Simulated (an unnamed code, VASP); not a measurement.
# Te2Pd in two plane-wave programs, part 2 of 2

One calculation is typed for both programs; each brings its own data sets. How far apart do they land? The structure shown is the end of the unnamed-code relaxation below.

VASP 6.6.1 and the unnamed code.

So far: Starting point; the unnamed code: relaxation, LDA; VASP: single point, LDA.

### Step 3. VASP: single point, LDA (continued)

Level of this step: VASP Kohn-Sham DFT of a periodic cell, LDA, VASP PAW LDA potentials, recommended; plane waves and PAW (Te, Pd) (VASP).

Numbers of over 12 decimals in the logs are rounded to 6 here.

Parts of OUTCAR (step 3):

```text
 ion  position               nearest neighbor table
   1  0.000  0.000  0.365-   3 2.64   3 2.64   3 2.64   2 3.54   2 3.54   2 3.54
   2  0.667  0.333  0.272-   3 2.64   3 2.64   3 2.64   1 3.54   1 3.54   1 3.54
   3  0.333  0.667  0.318-   1 2.64   2 2.64   2 2.64   1 2.64   1 2.64   2 2.64

----------------------------------------------------------------------------------------

  volume of cell :     390.9625

  direct lattice vectors                    reciprocal lattice vectors
     3.926883582  0.000000003  0.000000000     0.254654863  0.147025054  0.000000000
    -1.963441794  3.400780939  0.000000000    -0.000000000  0.294050107  0.000000000
     0.000000000  0.000000000 29.275773228     0.000000000  0.000000000  0.034157936

 Following reciprocal coordinates:
            Coordinates               Weight
  0.000000  0.000000  0.000000      1.000000
  0.142857 -0.000000  0.000000      6.000000
  0.285714  0.000000  0.000000      6.000000
  0.428571  0.000000  0.000000      6.000000
  0.142857  0.142857  0.000000      6.000000
  0.285714  0.142857  0.000000     12.000000
  0.428571  0.142857  0.000000      6.000000
  0.285714  0.285714  0.000000      6.000000
   k-points           NKPTS =      8   k-points in BZ     NKDIM =      8   number of bands    NBANDS=     18
   number of dos      NEDOS =    301   number of ions     NIONS =      3
   total plane-waves  NPLWV = 201600
   dimension x,y,z NGX =    30 NGY =   30 NGZ =  224
   dimension x,y,z NGXF=    60 NGYF=   60 NGZF=  448
   ions per type =               2   1
   NGX,Y,Z   is equivalent  to a cutoff of  12.70, 12.70, 12.72 a.u.
   NGXF,Y,Z  is equivalent  to a cutoff of  25.40, 25.40, 25.44 a.u.
 SYSTEM =  Te2Pd
   PREC   = accura    normal or accurate (medium, high low for compatibility)
   ISTART =      0    job   : 0-new  1-cont  2-samecut
[...]
ISMEAR =    -1;   SIGMA  =   0.05  broadening in eV -4-tet -1-fermi 0-gaus
   EFERMI_NEDOS =   21; number of points for ismear=-14 and -15
   IALGO  =     38    algorithm
   IMIX   =      4    mixing-type and parameters
     AMIX     =   0.40;   BMIX     =  1.00
     AMIX_MAG =   1.60;   BMIX_MAG =  1.00
  volume/ion in A,a.u.               =     130.32       879.45
  Fermi-wavevector in a.u.,A,eV,Ry     =   0.627342  1.185504  5.354673  0.393557
  Thomas-Fermi vector in A             =   1.688908
   LORBIT       =      0    0 simple, 1 ext, 2 COOP (PROOUT), +10 PAW based schemes
   GGA     = CA    functional components
   LHFCALC =     F    Hartree Fock is set to
   AEXX    =    0.0000 exact exchange contribution
   IVDW    =     0    specifies the selected vdW correction
   LEPSILON=     F    determine dielectric tensor
   LRPA    =     F    only Hartree local field effects (RPA)
 non-spin polarized calculation
  energy-cutoff  :      520.00
  volume of cell :      390.96
 maximum number of plane-waves:     10591
 NGX is ok and might be reduce to    30
   NGX = 15   NGY = 15   NGZ =109

 dipolmoment           0.000000      0.000000     -0.000004 electrons x Angstroem

 number of electron      21.9999995 magnetization

 dipolmoment           0.000000      0.000000      0.000001 electrons x Angstroem

 Free energy of the ion-electron system (eV)
  ---------------------------------------------------
  PAW double counting   =      1938.24564931    -1807.64544916
  entropy T*S    EENTRO =        -0.00373318
  ext. energy  EPLUGINS =         0.00000000
  ---------------------------------------------------
  free energy    TOTEN  =       -14.66271928 eV

  energy without entropy =      -14.65898610  energy(sigma->0) =      -14.66085269

 E-fermi :  -2.2383

 val. band max:       -2.3376418537   @ k =   0.0000   0.0000   0.0000
 cond. band min:      -2.0771309479   @ k =   0.2857   0.2857   0.0000
 fundamental gap:      0.2605109058
 Fermi energy:        -2.2382844487

 k-point     1 :       0.0000    0.0000    0.0000
  band No.  band energies     occupation
      1     -15.4523      2.00000
      2     -13.5373      2.00000
      3      -7.7116      2.00000
      4      -7.7116      2.00000
      5      -7.6803      2.00000
      6      -6.1640      2.00000
      7      -6.1640      2.00000
      8      -4.5041      2.00000
      9      -3.2209      2.00000
     10      -2.3376      1.75888
     11      -2.3376      1.75888
     12      -0.5273      0.00000
     13      -0.5273      0.00000
     14       1.5770      0.00000
     15       1.5930      0.00000
     16       2.2657      0.00000
     17       2.4717      0.00000
     18       2.9028      0.00000

 k-point     2 :       0.1429   -0.0000    0.0000
  band No.  band energies     occupation
      1     -15.2398      2.00000
      2     -13.5106      2.00000
      3      -7.7736      2.00000
      4      -7.6173      2.00000
      5      -7.4935      2.00000
      6      -6.3189      2.00000
      7      -6.2289      2.00000
      8      -4.7222      2.00000
      9      -3.2766      2.00000
     10      -2.8563      1.99999
     11      -2.6669      1.99962
     12      -1.6492      0.00002
     13      -0.7040      0.00000
     14       1.9477      0.00000
     15       2.0714      0.00000
     16       2.6452      0.00000
     17       2.7590      0.00000
     18       3.0746      0.00000

 k-point     3 :       0.2857    0.0000    0.0000
  band No.  band energies     occupation
      1     -14.6680      2.00000
      2     -13.4773      2.00000
      3      -7.8304      2.00000
      4      -7.4322      2.00000
      5      -7.1190      2.00000
      6      -6.8362      2.00000
      7      -6.2474      2.00000
      8      -5.2547      2.00000
      9      -4.4023      2.00000
     10      -3.5419      2.00000
     11      -3.2951      2.00000
     12      -1.9121      0.00293
     13      -0.7973      0.00000
     14       1.6539      0.00000
     15       2.5425      0.00000
     16       2.8415      0.00000
     17       3.5222      0.00000
     18       3.6622      0.00000

------------------------ aborting loop because EDIFF is reached ----------------------------------------

 vacuum level on the upper side and lower side of the slab       (xc-potential included)        -0.006        -0.007

  FORCE on cell =-STRESS in cart. coord.  units (eV):
  Direction    XX          YY          ZZ          XY          YZ          ZX
  --------------------------------------------------------------------------------------
  augment    18.38121    18.38121    18.83168     0.00000     0.00000    -0.00000
  -------------------------------------------------------------------------------------
  Total        0.0657387      0.0657387      0.0627744      0.0000000      0.0000000      0.0000000
  in kB        0.2693994      0.2693994      0.2572515      0.0000000      0.0000000      0.0000000
  external PRESSURE =       0.2653501 kB  Pullay stress =       0.0000000 kB

 VOLUME and BASIS-vectors are now :
 -----------------------------------------------------------------------------
  energy-cutoff  :      520.00
  volume of cell :      390.96
      direct lattice vectors                 reciprocal lattice vectors
     3.926883582  0.000000003  0.000000000     0.254654863  0.147025054  0.000000000
    -1.963441794  3.400780939  0.000000000    -0.000000000  0.294050107  0.000000000
     0.000000000  0.000000000 29.275773228     0.000000000  0.000000000  0.034157936

 POSITION                                       TOTAL-FORCE (eV/Angst)
 -----------------------------------------------------------------------------------
      0.00000      0.00000     10.68595         0.000000      0.000000      0.026650
      1.96344      1.13359      7.96255         0.000000     -0.000000     -0.026650
     -0.00000      2.26719      9.32425        -0.000000     -0.000000      0.000000
 -----------------------------------------------------------------------------------
    total drift:                                0.000000      0.000000     -0.000039

  FREE ENERGIE OF THE ION-ELECTRON SYSTEM (eV)
  ---------------------------------------------------
  free  energy   TOTEN  =       -14.6627192818 eV

  energy  without entropy=      -14.6589861039  energy(sigma->0) =      -14.66085269

 vacuum level on the upper side and lower side of the slab         2.409         2.409

[... 5 further parts left out ...]
```

### Step 4. Side by side

Known differences besides the potentials themselves: the two LDA forms differ slightly; the unnamed code cuts the interaction across the vacuum, VASP repeats the sheet with a dipole correction (LDIPOL); the data sets hold 50 valence electrons in the unnamed code (on its default PAW (the set named soft_2) files) and 22 in VASP; the cutoff is 420 eV in the unnamed code and 520 eV in VASP; VASP's log shows a relativistic correction to its local exchange, the unnamed code's none. Total energies have different zeros and are not compared.

The two programs side by side:

| quantity | unnamed code | VASP | difference |
| --- | --- | --- | --- |
| gap on the k mesh (eV) | 0.269 | 0.261 | +0.008 |

The largest component of a force difference here is 21 meV/Å. A gap on the mesh is an upper bound, since the band edges may lie between its points. Where the cell holds vacuum, a pressure given here is an average over it and none of the material.

### Step 5. Summary of results

| Item | Value |
| --- | --- |
| difference in gap on the k mesh (single point, LDA) | 0.0083 eV |
| r.m.s. force difference (single point, LDA) | 10.0 meV/Å |

What this shows: The r.m.s. force difference is 10.0 meV/Å (single point, LDA), within the 12 meV/Å picked in this series as the mark of a large difference. The data sets hold unlike numbers of valence electrons (50 in the unnamed code and 22 in VASP), so part of the differences may come from the potentials. How closely two codes agree says nothing of how well the functional describes the real material.

Wall times of the underlying runs (LDA, Te2Pd, 3 atoms, k-mesh 7×7×1), on shared hosts:

| program | run | cutoff | hardware | wall time |
| --- | --- | --- | --- | --- |
| VASP | SCF | 520 eV | 1 MPI rank of an x86-64 processor (model not recorded) | not given |
| unnamed code | cell relaxation | 420 eV | 1 thread of Arm Neoverse V2 | 31 s |

[Lines on the potential files, build, host, timing and source positions are cut from VASP's logs without a mark.]

[Logs are printed without paths, hosts, clocks, repeated set-up lines and the standing remarks that a program may print on its own settings, such as how far it seeks lower states.]

[Hosts, paths, dates, database ids (printed as entryN), source tags and the programs' standing remarks are cut or masked in the printed files.]

[VASP runs that did not converge can be left out without a line of their own.]
